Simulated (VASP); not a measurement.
# MnSb: structure and properties in VASP, part 6 of 6

Aim: relax MnSb, then compute properties on the relaxed cell. The start is a cell from a database of measured crystal structures.

VASP 6.6.1, plane waves and PAW; the level of theory is named at each step.

Still holding for the runs below: The magnetic order is the lowest of the few collinear ones that converged above; longer or canted patterns were not tried.

So far, largest spin moment in the PAW sphere (μB): step 2 (magnetic order: ferromagnetic) 3.77; step 4 (magnetic order: antiferromagnetic, q = (0, 0, 1/2)) 3.79; step 5 (magnetic order: antiferromagnetic, q = (1/2, 1/2, 1/2)) 3.77; step 6 (magnetic order: antiferromagnetic, q = (1/2, 1/2, 0)) 3.70; step 8 (relaxing cell and atoms (SCAN)) 3.74. The relaxed cell has a = 4.130, c = 5.653 Å (conventional setting).

### 12. Density of states (SCAN)

Level of this step: SCAN, spin-polarised from a ferromagnetic start; plane waves and PAW (Mn_pv, Sb) (VASP).

Here the states are counted by energy and projected on the atoms. The mesh is finer than in the run before.

INCAR

```
SYSTEM = MnSb
PREC = Accurate
ENCUT = 400
EDIFF = 1E-06
NELM = 100
ISMEAR = -5
SIGMA = 0.05
LREAL = .FALSE.
ALGO = Normal
METAGGA = SCAN
LASPH = .TRUE.
NBANDS = 39
ISPIN = 2
MAGMOM = 3.743 3.743 -0.153 -0.153
LMAXMIX = 4
LORBIT = 11
LWAVE = .FALSE.
LCHARG = .FALSE.
KPAR = 8
NEDOS = 2001
```

POSCAR

```
MnSb
1.0
    4.1298256902      0.0000000000      0.0000000000
   -2.0649128451      3.5765339609      0.0000000000
    0.0000000000      0.0000000000      5.6532159065
Mn Sb
2 2
Direct
    0.0000000000      0.0000000000      0.0000000000
    0.0000000000      0.0000000000      0.5000000000
    0.3333333333      0.6666666667      0.2500000000
    0.6666666667      0.3333333333      0.7500000000
```

KPOINTS

```
Automatic mesh
0
Gamma
9 9 6
0 0 0
```

Potentials, in the order of the species: Mn_pv and Sb (PBE family, release 64).

Run with:

```sh
$ mpirun -np 8 vasp_std
```

What it wrote:

```text
[... set-up lines as in an earlier step ...]
 entering main loop
       N       E                     dE             d eps       ncg     rms          rms(c)
DAV:   1     0.223452517632E+03    0.22345E+03   -0.15911E+04  8176   0.785E+02
DAV:   2    -0.100708492010E+03   -0.32416E+03   -0.30672E+03  7650   0.269E+02
DAV:   3    -0.118553834844E+03   -0.17845E+02   -0.17534E+02  8830   0.729E+01
DAV:   4    -0.118831616907E+03   -0.27778E+00   -0.27757E+00  8371   0.917E+00
DAV:   5    -0.118838204685E+03   -0.65878E-02   -0.65889E-02  8588   0.143E+00    0.149E+01
DAV:   6    -0.113771356494E+03    0.50668E+01   -0.18062E+01  8169   0.409E+01    0.186E+01
DAV:   7    -0.112104311366E+03    0.16670E+01   -0.42454E+00  7881   0.204E+01    0.568E+00
DAV:   8    -0.112269248965E+03   -0.16494E+00   -0.51139E-01  7670   0.415E+00    0.381E+00
DAV:   9    -0.112237622685E+03    0.31626E-01   -0.36566E-01  7656   0.410E+00    0.205E+00
DAV:  10    -0.112278403640E+03   -0.40781E-01   -0.74851E-02  8202   0.186E+00    0.865E-01
DAV:  11    -0.112289012149E+03   -0.10609E-01   -0.12791E-02  8154   0.711E-01    0.266E-01
DAV:  12    -0.112288948954E+03    0.63195E-04   -0.33118E-03  7768   0.298E-01    0.146E-01
DAV:  13    -0.112289110854E+03   -0.16190E-03   -0.63194E-04  8118   0.133E-01    0.674E-02
DAV:  14    -0.112289201754E+03   -0.90900E-04   -0.52807E-04  7621   0.121E-01    0.413E-02
DAV:  15    -0.112289080916E+03    0.12084E-03   -0.18441E-04  7712   0.676E-02    0.122E-02
DAV:  16    -0.112289091454E+03   -0.10537E-04   -0.25011E-05  8468   0.264E-02    0.638E-03
DAV:  17    -0.112289071731E+03    0.19723E-04   -0.51179E-06  7950   0.103E-02    0.261E-03
DAV:  18    -0.112289077871E+03   -0.61402E-05   -0.11456E-06  6723   0.528E-03    0.118E-03
DAV:  19    -0.112289077650E+03    0.22085E-06   -0.17830E-07  4442   0.213E-03
   1 F= -.11228908E+03 E0= -.11228908E+03  d E =0.000000E+00  mag=     7.3878
 -----------------------------------------------------------------------------
|                                                                             |
|           W    W    AA    RRRRR   N    N  II  N    N   GGGG   !!!           |
|           W    W   A  A   R    R  NN   N  II  NN   N  G    G  !!!           |
|           W    W  A    A  R    R  N N  N  II  N N  N  G       !!!           |
|           W WW W  AAAAAA  RRRRR   N  N N  II  N  N N  G  GGG   !            |
|           WW  WW  A    A  R   R   N   NN  II  N   NN  G    G                |
|           W    W  A    A  R    R  N    N  II  N    N   GGGG   !!!           |
|                                                                             |
|     Tetrahedron method does not include variations of the Fermi             |
|     occupations, so forces and stress will be inaccurate. We suggest        |
|     using a different smearing scheme ISMEAR = 1 or 2 for metals in         |
|     relaxations.                                                            |
|                                                                             |
 -----------------------------------------------------------------------------
```

The job ended after 1.7 min (8 MPI ranks of AMD EPYC 9R45, shared host; peak memory 2.5 GiB).

OUTCAR, selected parts (step 12):

```text
   k-points           NKPTS =     48   k-points in BZ     NKDIM =     48   number of bands    NBANDS=     39

   NELECT =      36.0000    total number of electrons

 E-fermi :   8.0292

 spin component 1
 k-point     1 :       0.0000    0.0000    0.0000
  band No.  band energies     occupation
    ...
     16       4.5422      1.00000
     17       5.3031      1.00000
     18       5.3031      1.00000
     19       6.7581      1.00000
     20       8.3325      0.57934
     21       8.3326     -0.12427
     22      10.0257      0.00000
     23      10.0258      0.00000
     24      10.8288      0.00000
     25      11.0338      0.00000
    ...

 k-point     2 :       0.1111    0.0000    0.0000
  band No.  band energies     occupation
    ...
     17       5.2792      1.00000
     18       5.3025      1.00000
     19       6.7206      1.00000
     20       7.2231      1.02340
     21       7.8251      0.95326
     22       9.3245     -0.00011
     23      10.3643      0.00000
     24      10.7255      0.00000
     25      12.0595      0.00000
     26      13.0865      0.00000
    ...

  Total        0.2180731      0.2180731      0.2835748      0.0000000      0.0000000      0.0000000
  in kB        4.1843017      4.1843017      5.4411238      0.0000000      0.0000000      0.0000000
  external PRESSURE =       4.6032424 kB  Pullay stress =       0.0000000 kB

 POSITION                                       TOTAL-FORCE (eV/Angst)
 -----------------------------------------------------------------------------------
      0.00000      0.00000      0.00000         0.000000      0.000000     -0.000000
      0.00000      0.00000      2.82661         0.000000      0.000000     -0.000000
     -0.00000      2.38436      1.41330         0.000000      0.000000      0.000000
      2.06491      1.19218      4.23991        -0.000000     -0.000000     -0.000000
 -----------------------------------------------------------------------------------
    total drift:                               -0.000000      0.000000     -0.000000

  FREE ENERGIE OF THE ION-ELECTRON SYSTEM (eV)
  ---------------------------------------------------
  free  energy   TOTEN  =      -112.2890776505 eV

  energy  without entropy=     -112.2890776505  energy(sigma->0) =     -112.28907765

 magnetization (x)
# of ion       s       p       d       tot
------------------------------------------
    1        0.046   0.038   3.683   3.767
    2        0.046   0.038   3.683   3.767
    3        0.018  -0.173   0.005  -0.150
    4        0.018  -0.173   0.005  -0.150
--------------------------------------------------
tot          0.127  -0.269   7.377   7.235

[... 7 parts as in an earlier step ...]

[... 14 further parts left out ...]
```

With tetrahedra the forces and stress of a metal are not exact derivatives of the energy.

Numbers from this step:

- irreducible k-points: 48
- free energy (TOTEN): -112.2891 eV
- Fermi energy: 8.029 eV
- pressure: 0.4603 GPa
- moment of the cell, from the last line of the log: 7.388 μB
- DOS at the Fermi level: 1.455 states/eV/cell

The density of states has structure finer than the step of the table below, so its rows give means over 0.5 eV, whole bins alone (the curve runs from -12.0 to 5.07 eV). Peaks (eV: height): total up -4.30: 4.54, -3.68: 5.88, -3.29: 8.38, -2.83: 4.66; total down 1.28: 6.33, 1.43: 8.56, 2.28: 6.61, 2.67: 3.82; Mn d up -4.30: 2.89, -3.68: 4.33, -3.29: 6.85, -2.83: 3.77; Mn d down 1.28: 5.02, 1.43: 6.65, 2.28: 5.74, 2.67: 2.74; Sb p up -4.53: 0.345, -4.30: 0.348, -3.83: 0.334, 2.36: 0.340.

States under -12.0 eV and over 5.1 eV are left out. Table of density of states by energy, zero at the Fermi level; means over each step; 7 of 12 lines; values in states/eV/cell:

| energy (eV) | total up | total down | Mn d up | Mn d down | Sb p up | Sb p down | Mn p up |
| --- | --- | --- | --- | --- | --- | --- | --- |
| -11.5 | 0.316 | 0.306 | 0.00118 | 4.3e-4 | 0.00292 | 0.00244 | 0.00369 |
| -11.0 | 0.452 | 0.455 | 0.00372 | 0.00186 | 0.00486 | 0.00439 | 0.00773 |
| -10.5 | 0.727 | 0.750 | 0.0118 | 0.00617 | 0.00688 | 0.00640 | 0.0166 |
| -10.0 | 1.12 | 1.06 | 0.0433 | 0.0199 | 0.00656 | 0.00581 | 0.0242 |
| -9.5 | 1.05 | 1.17 | 0.0637 | 0.0363 | 0.00529 | 0.00527 | 0.0187 |
| -9.0 | 0.125 | 0.0973 | 0.00545 | 0.00208 | 4.2e-4 | 2.0e-4 | 0.00332 |
| -8.5 | 0 | 0 | 0 | 0 | 0 | 0 | 0 |
| -8.0 | 0 | 0 | 0 | 0 | 0 | 0 | 0 |
| -7.5 | 0 | 0 | 0 | 0 | 0 | 0 | 0 |
| -7.0 | 0 | 0 | 0 | 0 | 0 | 0 | 0 |
| -6.5 | 0.0540 | 0 | 0.00732 | 0 | 0.00859 | 0 | 6.1e-4 |
| -6.0 | 0.937 | 0.00404 | 0.142 | 1.1e-4 | 0.159 | 8.9e-4 | 0.0190 |
| -5.5 | 1.38 | 0.721 | 0.323 | 0.0250 | 0.237 | 0.158 | 0.0311 |
| -5.0 | 1.35 | 0.983 | 0.552 | 0.0418 | 0.182 | 0.231 | 0.0259 |
| -4.5 | 2.92 | 0.876 | 1.74 | 0.0533 | 0.278 | 0.212 | 0.0390 |
| -4.0 | 4.12 | 0.913 | 2.91 | 0.0689 | 0.259 | 0.223 | 0.0564 |
| -3.5 | 6.08 | 0.887 | 4.80 | 0.0852 | 0.206 | 0.224 | 0.0809 |
| -3.0 | 4.03 | 1.38 | 3.33 | 0.179 | 0.118 | 0.366 | 0.0460 |
| -2.5 | 1.65 | 1.86 | 1.17 | 0.345 | 0.102 | 0.499 | 0.0396 |
| -2.0 | 1.31 | 1.49 | 0.740 | 0.360 | 0.141 | 0.379 | 0.0522 |
| -1.5 | 1.19 | 1.85 | 0.622 | 0.581 | 0.148 | 0.431 | 0.0462 |
| -1.0 | 0.955 | 0.808 | 0.394 | 0.313 | 0.152 | 0.156 | 0.0463 |
| -0.5 | 1.04 | 0.470 | 0.369 | 0.259 | 0.187 | 0.0395 | 0.0553 |
| 0.0 | 0.668 | 0.828 | 0.193 | 0.540 | 0.144 | 0.0377 | 0.0407 |
| 0.5 | 0.840 | 0.960 | 0.227 | 0.672 | 0.191 | 0.0207 | 0.0458 |
| 1.0 | 1.01 | 3.08 | 0.244 | 2.31 | 0.258 | 0.0418 | 0.0538 |
| 1.5 | 0.838 | 4.29 | 0.185 | 3.36 | 0.242 | 0.0548 | 0.0367 |
| 2.0 | 0.962 | 2.85 | 0.201 | 2.32 | 0.311 | 0.0745 | 0.0325 |
| 2.5 | 0.678 | 3.14 | 0.131 | 2.42 | 0.234 | 0.141 | 0.0174 |
| 3.0 | 0.118 | 1.55 | 0.0150 | 0.992 | 0.0126 | 0.147 | 0.00522 |
| 3.5 | 0.416 | 1.56 | 0.0368 | 0.902 | 0.0307 | 0.201 | 0.0213 |
| 4.0 | 0.977 | 1.28 | 0.0848 | 0.653 | 0.0919 | 0.233 | 0.0501 |
| 4.5 | 1.30 | 0.317 | 0.106 | 0.133 | 0.144 | 0.0517 | 0.0710 |

The finer mesh and the other smearing move the Fermi level by -0.07 eV from the 6×6×4 run, one measure of the sampling error in the zero of the bands above. Of the states within 0.3 eV of the Fermi level, the largest shares in the PAW spheres are Mn d 49 % and Sb p 12 %. The rest lies in smaller channels or between the spheres.

### 13. Electric field gradients (SCAN)

Field gradients probe how far the charge around each nucleus departs from cubic symmetry; LASPH keeps the non-spherical terms inside the spheres.

INCAR

```
SYSTEM = MnSb
PREC = Accurate
ENCUT = 400
EDIFF = 1E-07
NELM = 100
ISMEAR = 0
SIGMA = 0.05
LREAL = .FALSE.
ALGO = Normal
METAGGA = SCAN
LASPH = .TRUE.
NBANDS = 31
ISPIN = 2
MAGMOM = 3.743 3.743 -0.153 -0.153
LMAXMIX = 4
LORBIT = 11
LWAVE = .FALSE.
LCHARG = .FALSE.
KPAR = 8
LEFG = .TRUE.
```

POSCAR is that of step 12.

KPOINTS

```
Automatic mesh
0
Gamma
6 6 4
0 0 0
```

Run with:

```sh
$ mpirun -np 8 vasp_std
```

What it wrote:

```text
[... set-up lines as in an earlier step ...]
 entering main loop
       N       E                     dE             d eps       ncg     rms          rms(c)
DAV:   1     0.204808098777E+03    0.20481E+03   -0.16895E+04  2924   0.985E+02
DAV:   2    -0.103363661724E+03   -0.30817E+03   -0.29430E+03  2807   0.313E+02
DAV:   3    -0.118569430552E+03   -0.15206E+02   -0.14978E+02  3062   0.803E+01
DAV:   4    -0.118820502110E+03   -0.25107E+00   -0.25081E+00  2831   0.104E+01
DAV:   5    -0.118826873429E+03   -0.63713E-02   -0.63712E-02  3075   0.177E+00    0.149E+01
DAV:   6    -0.113724126722E+03    0.51027E+01   -0.24458E+01  2828   0.513E+01    0.186E+01
DAV:   7    -0.112102672159E+03    0.16215E+01   -0.56735E+00  2779   0.259E+01    0.564E+00
DAV:   8    -0.112263073519E+03   -0.16040E+00   -0.71394E-01  2702   0.523E+00    0.376E+00
DAV:   9    -0.112238163886E+03    0.24910E-01   -0.40865E-01  2695   0.509E+00    0.203E+00
DAV:  10    -0.112275464473E+03   -0.37301E-01   -0.85517E-02  2772   0.219E+00    0.878E-01
DAV:  11    -0.112286193391E+03   -0.10729E-01   -0.16869E-02  2843   0.908E-01    0.284E-01
DAV:  12    -0.112285849871E+03    0.34352E-03   -0.39537E-03  2702   0.385E-01    0.162E-01
DAV:  13    -0.112286022976E+03   -0.17310E-03   -0.88939E-04  2688   0.184E-01    0.822E-02
DAV:  14    -0.112285941525E+03    0.81452E-04   -0.60888E-04  2639   0.154E-01    0.339E-02
DAV:  15    -0.112285892029E+03    0.49496E-04   -0.17105E-04  2667   0.767E-02    0.935E-03
DAV:  16    -0.112285916278E+03   -0.24249E-04   -0.30423E-05  2814   0.340E-02    0.587E-03
DAV:  17    -0.112285914733E+03    0.15449E-05   -0.63067E-06  2765   0.143E-02    0.201E-03
DAV:  18    -0.112285919089E+03   -0.43559E-05   -0.11563E-06  2737   0.594E-03    0.106E-03
DAV:  19    -0.112285919410E+03   -0.32108E-06   -0.27507E-07  2200   0.296E-03    0.404E-04
DAV:  20    -0.112285919797E+03   -0.38699E-06   -0.40224E-08  1547   0.115E-03    0.249E-04
DAV:  21    -0.112285919805E+03   -0.85138E-08   -0.16178E-08  1351   0.686E-04
ion   1
     0.0000000    -0.0000000    -0.0000000     3.3133709     0.0000000     0.0000000
     0.0000442    -0.0000000    -0.0000000     3.3133708     0.0000000     0.0000000
     0.0000608    -0.0000000    -0.0000000     3.3133708     0.0000000     0.0000000
     0.0000838    -0.0000000    -0.0000000     3.3133708     0.0000000     0.0000000
     0.0001154    -0.0000000    -0.0000000     3.3133707     0.0000000     0.0000000

     0.0000000    -0.0000000    -0.0000000    22.9804072     0.0000000     0.0000000
     0.0000442    -0.0000000    -0.0000000    22.9802607     0.0000000     0.0000000
     0.0000608    -0.0000000    -0.0000000    22.9801764     0.0000000     0.0000000
     0.0000838    -0.0000000    -0.0000000    22.9800386     0.0000000     0.0000000
     0.0001154    -0.0000000    -0.0000000    22.9798147     0.0000000     0.0000000

ion   2
     0.0000000    -0.0000000     0.0000000     3.3133709    -0.0000000     0.0000000
     0.0000442    -0.0000000     0.0000000     3.3133708    -0.0000000     0.0000000
     0.0000608    -0.0000000     0.0000000     3.3133708    -0.0000000     0.0000000
     0.0000838    -0.0000000     0.0000000     3.3133708    -0.0000000     0.0000000
     0.0001154    -0.0000000     0.0000000     3.3133707    -0.0000000     0.0000000

     0.0000000    -0.0000000     0.0000000    22.9804072    -0.0000000     0.0000000
     0.0000442    -0.0000000     0.0000000    22.9802607    -0.0000000     0.0000000
     0.0000608    -0.0000000     0.0000000    22.9801764    -0.0000000     0.0000000
     0.0000838    -0.0000000     0.0000000    22.9800386    -0.0000000     0.0000000
     0.0001154    -0.0000000     0.0000000    22.9798147    -0.0000000     0.0000000

ion   3
     0.0000000    -0.0000000     0.0000000    -0.4893421    -0.0000000     0.0000000
     0.0000576    -0.0000000     0.0000000    -0.4893421    -0.0000000     0.0000000
     0.0000793    -0.0000000     0.0000000    -0.4893421    -0.0000000     0.0000000
     0.0001092    -0.0000000     0.0000000    -0.4893421    -0.0000000     0.0000000
     0.0001504    -0.0000000     0.0000000    -0.4893421    -0.0000000     0.0000000

     0.0000000     0.0000000     0.0000000   -46.1042976    -0.0000000     0.0000000
     0.0000576     0.0000000     0.0000000   -46.0947411    -0.0000000     0.0000000
     0.0000793     0.0000000     0.0000000   -46.0896494    -0.0000000     0.0000000
     0.0001092     0.0000000     0.0000000   -46.0815434    -0.0000000     0.0000000
     0.0001504     0.0000000     0.0000000   -46.0686923    -0.0000000     0.0000000

ion   4
     0.0000000    -0.0000000     0.0000000    -0.4893421     0.0000000     0.0000000
     0.0000576    -0.0000000     0.0000000    -0.4893421     0.0000000     0.0000000
     0.0000793    -0.0000000     0.0000000    -0.4893421     0.0000000     0.0000000
     0.0001092    -0.0000000     0.0000000    -0.4893421     0.0000000     0.0000000
     0.0001504    -0.0000000     0.0000000    -0.4893421     0.0000000     0.0000000

     0.0000000     0.0000000     0.0000000   -46.1042976     0.0000000     0.0000000
     0.0000576     0.0000000     0.0000000   -46.0947411     0.0000000     0.0000000
     0.0000793     0.0000000     0.0000000   -46.0896494     0.0000000     0.0000000
     0.0001092     0.0000000     0.0000000   -46.0815434     0.0000000     0.0000000
     0.0001504     0.0000000     0.0000000   -46.0686923     0.0000000     0.0000000

   1 F= -.11228592E+03 E0= -.11228530E+03  d E =-.124187E-02  mag=     7.3185
```

Wall time 52 s (8 MPI ranks); peak memory 2 GiB.

OUTCAR, selected parts (step 13):

```text
   NELECT =      36.0000    total number of electrons

 E-fermi :   8.0962

 spin component 1
 k-point     1 :       0.0000    0.0000    0.0000
  band No.  band energies     occupation
    ...
     15       4.5670      1.00000
     16       4.5671      1.00000
     17       5.3246      1.00000
     18       5.3246      1.00000
     19       6.7908      1.00000
     20       8.3334      0.00000
     21       8.3335      0.00000
     22      10.0345      0.00000
     23      10.0346      0.00000
     24      10.8190      0.00000
    ...

 k-point     5 :       0.1667    0.1667    0.0000
  band No.  band energies     occupation
    ...
     17       5.1520      1.00000
     18       5.2273      1.00000
     19       5.3180      1.00000
     20       6.0586      1.00000
     21       6.5111      1.00000
     22       9.0784      0.00000
     23       9.2622      0.00000
     24       9.6407      0.00000
     25      11.8141      0.00000
     26      13.0944      0.00000
    ...

  Total        0.0168941      0.0168941      0.0095168      0.0000000     -0.0000000      0.0000000
  in kB        0.3241583      0.3241583      0.1826055      0.0000000     -0.0000000      0.0000000
  external PRESSURE =       0.2769741 kB  Pullay stress =       0.0000000 kB

 POSITION                                       TOTAL-FORCE (eV/Angst)
 -----------------------------------------------------------------------------------
      0.00000      0.00000      0.00000        -0.000000      0.000000      0.000000
      0.00000      0.00000      2.82661        -0.000000      0.000000      0.000000
     -0.00000      2.38436      1.41330        -0.000000      0.000000      0.000000
      2.06491      1.19218      4.23991         0.000000     -0.000000     -0.000000
 -----------------------------------------------------------------------------------
    total drift:                               -0.000000      0.000000     -0.000000

  FREE ENERGIE OF THE ION-ELECTRON SYSTEM (eV)
  ---------------------------------------------------
  free  energy   TOTEN  =      -112.2859198055 eV

  energy  without entropy=     -112.2846779372  energy(sigma->0) =     -112.28529887

 Electric field gradients after diagonalization (V/A^2)
 (convention: |V_zz| > |V_xx| > |V_yy|)
----------------------------------------------------------------------
 ion       V_xx      V_yy      V_zz     asymmetry (V_yy - V_xx)/ V_zz
----------------------------------------------------------------------
   1      14.387    14.385   -28.772       0.000
   2      14.387    14.385   -28.772       0.000
   3     -28.844   -28.844    57.688       0.000
   4     -28.844   -28.844    57.688       0.000
----------------------------------------------------------------------

[... 19 parts as in an earlier step ...]

[... 4 further parts left out ...]
```

Numbers from this step:

```yaml
scf_cycles: 21
bands: 31
irreducible_k_points: 21
free_energy_toten: -112.2859 eV
fermi_energy: 8.096 eV
pressure: 0.02770 GPa
moment_of_the_cell_from_the_last_line_of_the_log: 7.319 μB
```

Electric field gradients, by row:

| atom | Vxx (V/Å²) | Vyy (V/Å²) | Vzz (V/Å²) | asymmetry |
| --- | --- | --- | --- | --- |
| Mn1 | 14.39 | 14.38 | -28.77 | 0 |
| Mn2 | 14.39 | 14.38 | -28.77 | 0 |
| Sb3 | -28.84 | -28.84 | 57.69 | 0 |
| Sb4 | -28.84 | -28.84 | 57.69 | 0 |

The largest gradient, 57.69 V/Å², sits on Sb3 and like sites; times the quadrupole moment of a nucleus that has one, it gives the coupling that NMR and NQR see.

### 14. What came out

```yaml
relaxed_volume: 20.88 Å³/atom
relaxed_conventional_cell_a_b_c: 4.130, 4.130, 5.653 Å; angles 90.0, 90.0, 120.0°
space_group_after_relaxing_within_0p02_a: P6_3/mmc (No. 194)
moment_of_the_cell_9x9x6_mesh: 7.39 μB
largest_site_moment_9x9x6_mesh: 3.77 μB on Mn1
band_gap: none, a metal
dos_at_the_fermi_level: 1.46 states/eV/cell
largest_field_gradient_vzz: 57.69 V/Å² on Sb3
```

In words: With SCAN, MnSb relaxes to 20.88 Å³/atom in space group P6_3/mmc, comes out as a metal and keeps moments of up to 3.77 μB (9×9×6 mesh). Against the listed cell the volume lies -1.8 % (a +0.2 %, c -2.3 %). Of 5 collinear starts at SCAN, the lowest ends ferromagnetic. Bands along the symmetry lines (SCAN), spin up: Of the bands kept, 5 cross the Fermi level on this path. Bands along the symmetry lines (SCAN), spin down: Of the bands kept, 3 cross the Fermi level on this path. Spin-orbit coupling is left out, and with elements this heavy it would split and shift bands near the Fermi level. The k-sampling is coarse for a metal, so the Fermi level, moments, pressures and the shape of the cell carry errors. Only a few collinear orders were tried, on the cell as listed. No search among competing phases was made, and a listed structure need not be the one stable at ambient conditions. All values are for a static lattice at zero temperature.

[Lines on the potential files, build, host, timing and source positions are cut from VASP's logs without a mark.]

[Logs are printed without paths, hosts, clocks, repeated set-up lines and the standing remarks that a program may print on its own settings, such as how far it seeks lower states.]

[Hosts, paths, dates, database ids (printed as entryN), source tags and the programs' standing remarks are cut or masked in the printed files.]

[A measured line is paired with the nearest computed mode of its activity, which favours agreement.]

[In band tables of VASP the shares of atoms and orbitals are scaled to a sum of 1 inside the atoms' spheres.]
